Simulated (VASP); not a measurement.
# B2Ru: cell size against the level of theory, part 4 of 4

Which functional gives the lattice of B2Ru as experiment finds it, and is a dearer one worth its cost? The start is a cell from a database of measured crystal structures.

VASP 6.6.1, plane waves and PAW; the level of theory is named at each step.

Still holding for the runs below: The k-mesh is coarse for a metal.

So far. Step 7 (Relaxation with optB86b-vdW): It ends at 8.989 Å³/atom, +0.2 % from the start, with -0.02 GPa left. The conventional cell has a = 2.859, b = 4.657 and c = 4.050 Å. Step 8 (Relaxation with r2SCAN + D4): It ends at 8.909 Å³/atom, -0.7 % from the start, with -0.07 GPa left. The conventional cell has a = 2.857, b = 4.640 and c = 4.032 Å. Against plain r2SCAN, the dispersion term moves a by -0.3 %, b by -0.2 % and c by -0.2 %.

### 9. Relaxation with BLYP + D3(BJ)

This step: BLYP with D3(BJ); plane waves and PAW (B, Ru_pv) (VASP 6.6.1).

BLYP comes from molecular chemistry and underbinds dense solids. D3 with Becke-Johnson damping keeps a finite attraction at short range.

The input, INCAR:

```
SYSTEM = B2Ru
PREC = Accurate
ENCUT = 520
EDIFF = 1E-06
NELM = 100
ISMEAR = -1
SIGMA = 0.05
LREAL = .FALSE.
ALGO = Normal
GGA = B5
ALDAX = 1
AGGAX = 1
AGGAC = 1
ALDAC = 0
IVDW = 12
VDW_S6 = 1
VDW_S8 = 2.6996
VDW_A1 = 0.4298
VDW_A2 = 4.2359
NBANDS = 26
LASPH = .TRUE.
LORBIT = 11
LWAVE = .FALSE.
LCHARG = .FALSE.
KPAR = 4
IBRION = 2
NSW = 60
ISIF = 3
EDIFFG = -0.01
```

The input, POSCAR:

```
B2Ru
1.0
    2.8650000000      0.0000000000      0.0000000000
    0.0000000000      4.6450000000      0.0000000000
    0.0000000000      0.0000000000      4.0450000000
B Ru
4 2
Direct
    0.0000000000      0.8090000000      0.3610000000
    0.0000000000      0.1910000000      0.3610000000
    0.5000000000      0.3090000000      0.6390000000
    0.5000000000      0.6910000000      0.6390000000
    0.0000000000      0.0000000000      0.8492000000
    0.5000000000      0.5000000000      0.1508000000
```

The input, KPOINTS:

```
Automatic mesh
0
Gamma
7 4 5
0 0 0
```

The projector-augmented-wave data sets are B and Ru_pv (PBE family, release 64).

Command:

```sh
> mpirun -np 4 vasp_std
```

The log of the run:

```text
[banner, memory and clock lines left out]
running    4 mpi-ranks, on    1 nodes
[...]
[... a notice as in an earlier step ...]

 LDA part: xc-table for (Slater(with rela. corr.)+VWN5), standard interpolation
 POSCAR, INCAR and KPOINTS ok, starting setup
[...]
entering main loop
       N       E                     dE             d eps       ncg     rms          rms(c)
DAV:   1     0.350737343407E+03    0.35074E+03   -0.22416E+04  1872   0.158E+03
DAV:   2    -0.315426731043E+02   -0.38228E+03   -0.37404E+03  1948   0.445E+02
DAV:   3    -0.475637009135E+02   -0.16021E+02   -0.15769E+02  2278   0.838E+01
DAV:   4    -0.478076619014E+02   -0.24396E+00   -0.24328E+00  2240   0.973E+00
[...]
DAV:  12    -0.411770164783E+02   -0.71722E-05   -0.33212E-05  2356   0.433E-02    0.147E-02
DAV:  13    -0.411770138617E+02    0.26167E-05   -0.14424E-05  2148   0.270E-02    0.238E-03
DAV:  14    -0.411770138664E+02   -0.47066E-08   -0.75838E-07  1040   0.621E-03
   1 F= -.45925475E+02 E0= -.45920951E+02  d E =-.459255E+02
[... from here on, the cycles between the ionic steps are left out ...]
   2 F= -.45929643E+02 E0= -.45925576E+02  d E =-.416870E-02
   3 F= -.45936891E+02 E0= -.45932634E+02  d E =-.114164E-01
   4 F= -.45938555E+02 E0= -.45934385E+02  d E =-.166397E-02
   5 F= -.45938994E+02 E0= -.45934783E+02  d E =-.210277E-02
   6 F= -.45939628E+02 E0= -.45935354E+02  d E =-.634451E-03
   7 F= -.45939677E+02 E0= -.45935374E+02  d E =-.683344E-03
   8 F= -.45939678E+02 E0= -.45935377E+02  d E =-.684151E-03
[...]
reached required accuracy - stopping structural energy minimisation
```

Wall time 55 s (4 MPI ranks of Intel Xeon 6975P-C (Granite Rapids), shared host); peak memory 0.84 GiB; 3.6 min of CPU time.

OUTCAR, selected parts (step 9):

```text
 Edisp (eV)   -4.78325

 Edisp (eV)   -4.78310

  Total       0.05914    -0.01012     0.01725     0.00000     0.00000     0.00000
  in kB       1.77299    -0.30334     0.51701     0.00000     0.00000     0.00000
  external pressure =        0.66 kB  Pullay stress =        0.00 kB

 POSITION                                       TOTAL-FORCE (eV/Angst)
 -----------------------------------------------------------------------------------
      0.00000      3.74395      1.47391         0.000000     -0.009454     -0.003061
      0.00000      0.89394      1.47391         0.000000      0.009454     -0.003061
      1.42486      1.42500      2.56978         0.000000     -0.009454      0.003061
      1.42486      3.21289      2.56978         0.000000      0.009454      0.003061
      0.00000      0.00000      3.43148         0.000000      0.000000     -0.002997
      1.42486      2.31894      0.61222         0.000000      0.000000      0.002997
 -----------------------------------------------------------------------------------
    total drift:                                0.000000     -0.000000      0.000000

  FREE ENERGIE OF THE ION-ELECTRON SYSTEM (eV)
  ---------------------------------------------------
  free  energy   TOTEN  =       -45.9396780644 eV

  energy  without entropy=      -45.9310753150  energy(sigma->0) =      -45.93537669

[... 2 parts as in an earlier step ...]

[... 2 further parts left out ...]
[key lines of the parts left out:]
E-fermi :  11.0555
```

It ends at 8.907 Å³/atom, -0.7 % from the start, with 0.07 GPa left. The conventional cell has a = 2.850, b = 4.638 and c = 4.044 Å.

### 10. The cells as a table

This step: relaxed cells at several levels; plane waves and PAW (VASP 6.6.1).

No new run; the numbers come from the runs before.

Lengths are those of the conventional cell; cost is the wall time of each run, as given at its step, times its ranks, without the set-up around it. Results by level, by row:

```csv
level,volume (Å³/atom),change from the start (%),a (Å),b (Å),c (Å),cost (core minutes)
LDA,8.71,-2.9,2.829,4.61,4.008,1.93
PBEsol,8.85,-1.4,2.846,4.632,4.027,1.93
r2SCAN,8.98,0.1,2.866,4.652,4.042,5.67
r2SCAN + rVV10,8.95,-0.3,2.86,4.647,4.039,12.6
optB88-vdW,9.09,1.3,2.874,4.672,4.063,9.27
optB86b-vdW,8.99,0.2,2.859,4.657,4.05,10.3
r2SCAN + D4,8.91,-0.7,2.857,4.64,4.032,7.73
BLYP + D3(BJ),8.91,-0.7,2.85,4.638,4.044,3.67
```

### 11. Summary of results

```
volume, LDA            : 8.710 Å³/atom
volume, PBEsol         : 8.846 Å³/atom
volume, r2SCAN         : 8.980 Å³/atom
volume, r2SCAN + rVV10 : 8.945 Å³/atom
volume, optB88-vdW     : 9.092 Å³/atom
volume, optB86b-vdW    : 8.989 Å³/atom
volume, r2SCAN + D4    : 8.909 Å³/atom
volume, BLYP + D3(BJ)  : 8.907 Å³/atom
```

For B2Ru the levels give volumes between 8.710 Å³/atom (LDA) and 9.092 Å³/atom (optB88-vdW), a spread of 4.4 %, while the cost of the finished runs spans a factor of 6.5. Within 1 % of experiment on every length: PBEsol, r2SCAN, r2SCAN + rVV10, optB88-vdW, optB86b-vdW, r2SCAN + D4 and BLYP + D3(BJ). The nearest, r2SCAN, took 2.9 times the core time of PBEsol and lowers the largest miss from 0.68 to 0.15 %. Thermal and zero-point expansion, often some tenths of a per cent in length, bear on this order: with the measured lengths lowered by an assumed 0.4 % the nearest becomes PBEsol. The costs hold the number of ionic steps as well as the price of the functional. The closing table has room for seven levels; r2SCAN + D4 stands in the table of levels alone. Adding rVV10 to r2SCAN changes the volume by -0.4 % (a by -0.2 %, b by -0.1 % and c by -0.1 %). Adding D4 to r2SCAN changes the volume by -0.8 % (a by -0.3 %, b by -0.2 % and c by -0.2 %). Pairwise corrections of the D and TS kind ignore the screening in a metal, so they may overbind here. Within 0.02 Å all end in space group Pmmn; the runs can't lower the symmetry of the start. The k-sampling is coarse for a metal, so the Fermi level, pressures and the shape of the cell carry errors. Each is a single relaxation on the plane waves of the start cell, so larger changes of volume carry a basis-set error that was not tested here.

Calculation against experiment:

| quantity | measured | LDA | PBEsol | r2SCAN | r2SCAN + rVV10 | optB88-vdW | optB86b-vdW | BLYP + D3(BJ) |
| --- | --- | --- | --- | --- | --- | --- | --- | --- |
| lattice constant a (our axis b, matched by order of length) (Å) | 4.6448 | 4.610 (-0.8 %) | 4.632 (-0.3 %) | 4.652 (+0.1 %) | 4.647 (+0.0 %) | 4.672 (+0.6 %) | 4.657 (+0.3 %) | 4.638 (-0.1 %) |
| lattice constant b (our axis a, matched by order of length) (Å) | 2.86515 | 2.829 (-1.3 %) | 2.846 (-0.7 %) | 2.866 (+0.0 %) | 2.860 (-0.2 %) | 2.874 (+0.3 %) | 2.859 (-0.2 %) | 2.850 (-0.5 %) |
| lattice constant c (Å) | 4.04561 | 4.008 (-0.9 %) | 4.027 (-0.5 %) | 4.042 (-0.1 %) | 4.039 (-0.2 %) | 4.063 (+0.4 %) | 4.050 (+0.1 %) | 4.044 (-0.0 %) |

Measured values from arxiv:1709.06954 (2017).

How well it matches: For the lattice constant a, of the levels listed nearest comes r2SCAN + rVV10 (+0.0 %, good agreement) and farthest LDA (-0.8 %, fair agreement). For the lattice constant b, of the levels listed nearest comes r2SCAN (+0.0 %, good agreement) and farthest LDA (-1.3 %, fair agreement). For the lattice constant c, of the levels listed nearest comes BLYP + D3(BJ) (-0.0 %, good agreement) and farthest LDA (-0.9 %, fair agreement). The grades are ours: good and fair within 0.7 and 1.5 % for the lattice constant a, 0.7 and 1.5 % for the lattice constant b and 0.8 and 2 % for the lattice constant c. For lattice constants the calculation has a static lattice, without zero-point motion or thermal expansion.

[Lines on the potential files, build, host, timing and source positions are cut from VASP's logs without a mark.]

[Logs are printed without paths, hosts, clocks, repeated set-up lines and the standing remarks that a program may print on its own settings, such as how far it seeks lower states.]

[Hosts, paths, dates, database ids (printed as entryN), source tags and the programs' standing remarks are cut or masked in the printed files.]

[A measured line is paired with the nearest computed mode of its activity, which favours agreement.]

[In band tables of VASP the shares of atoms and orbitals are scaled to a sum of 1 inside the atoms' spheres.]
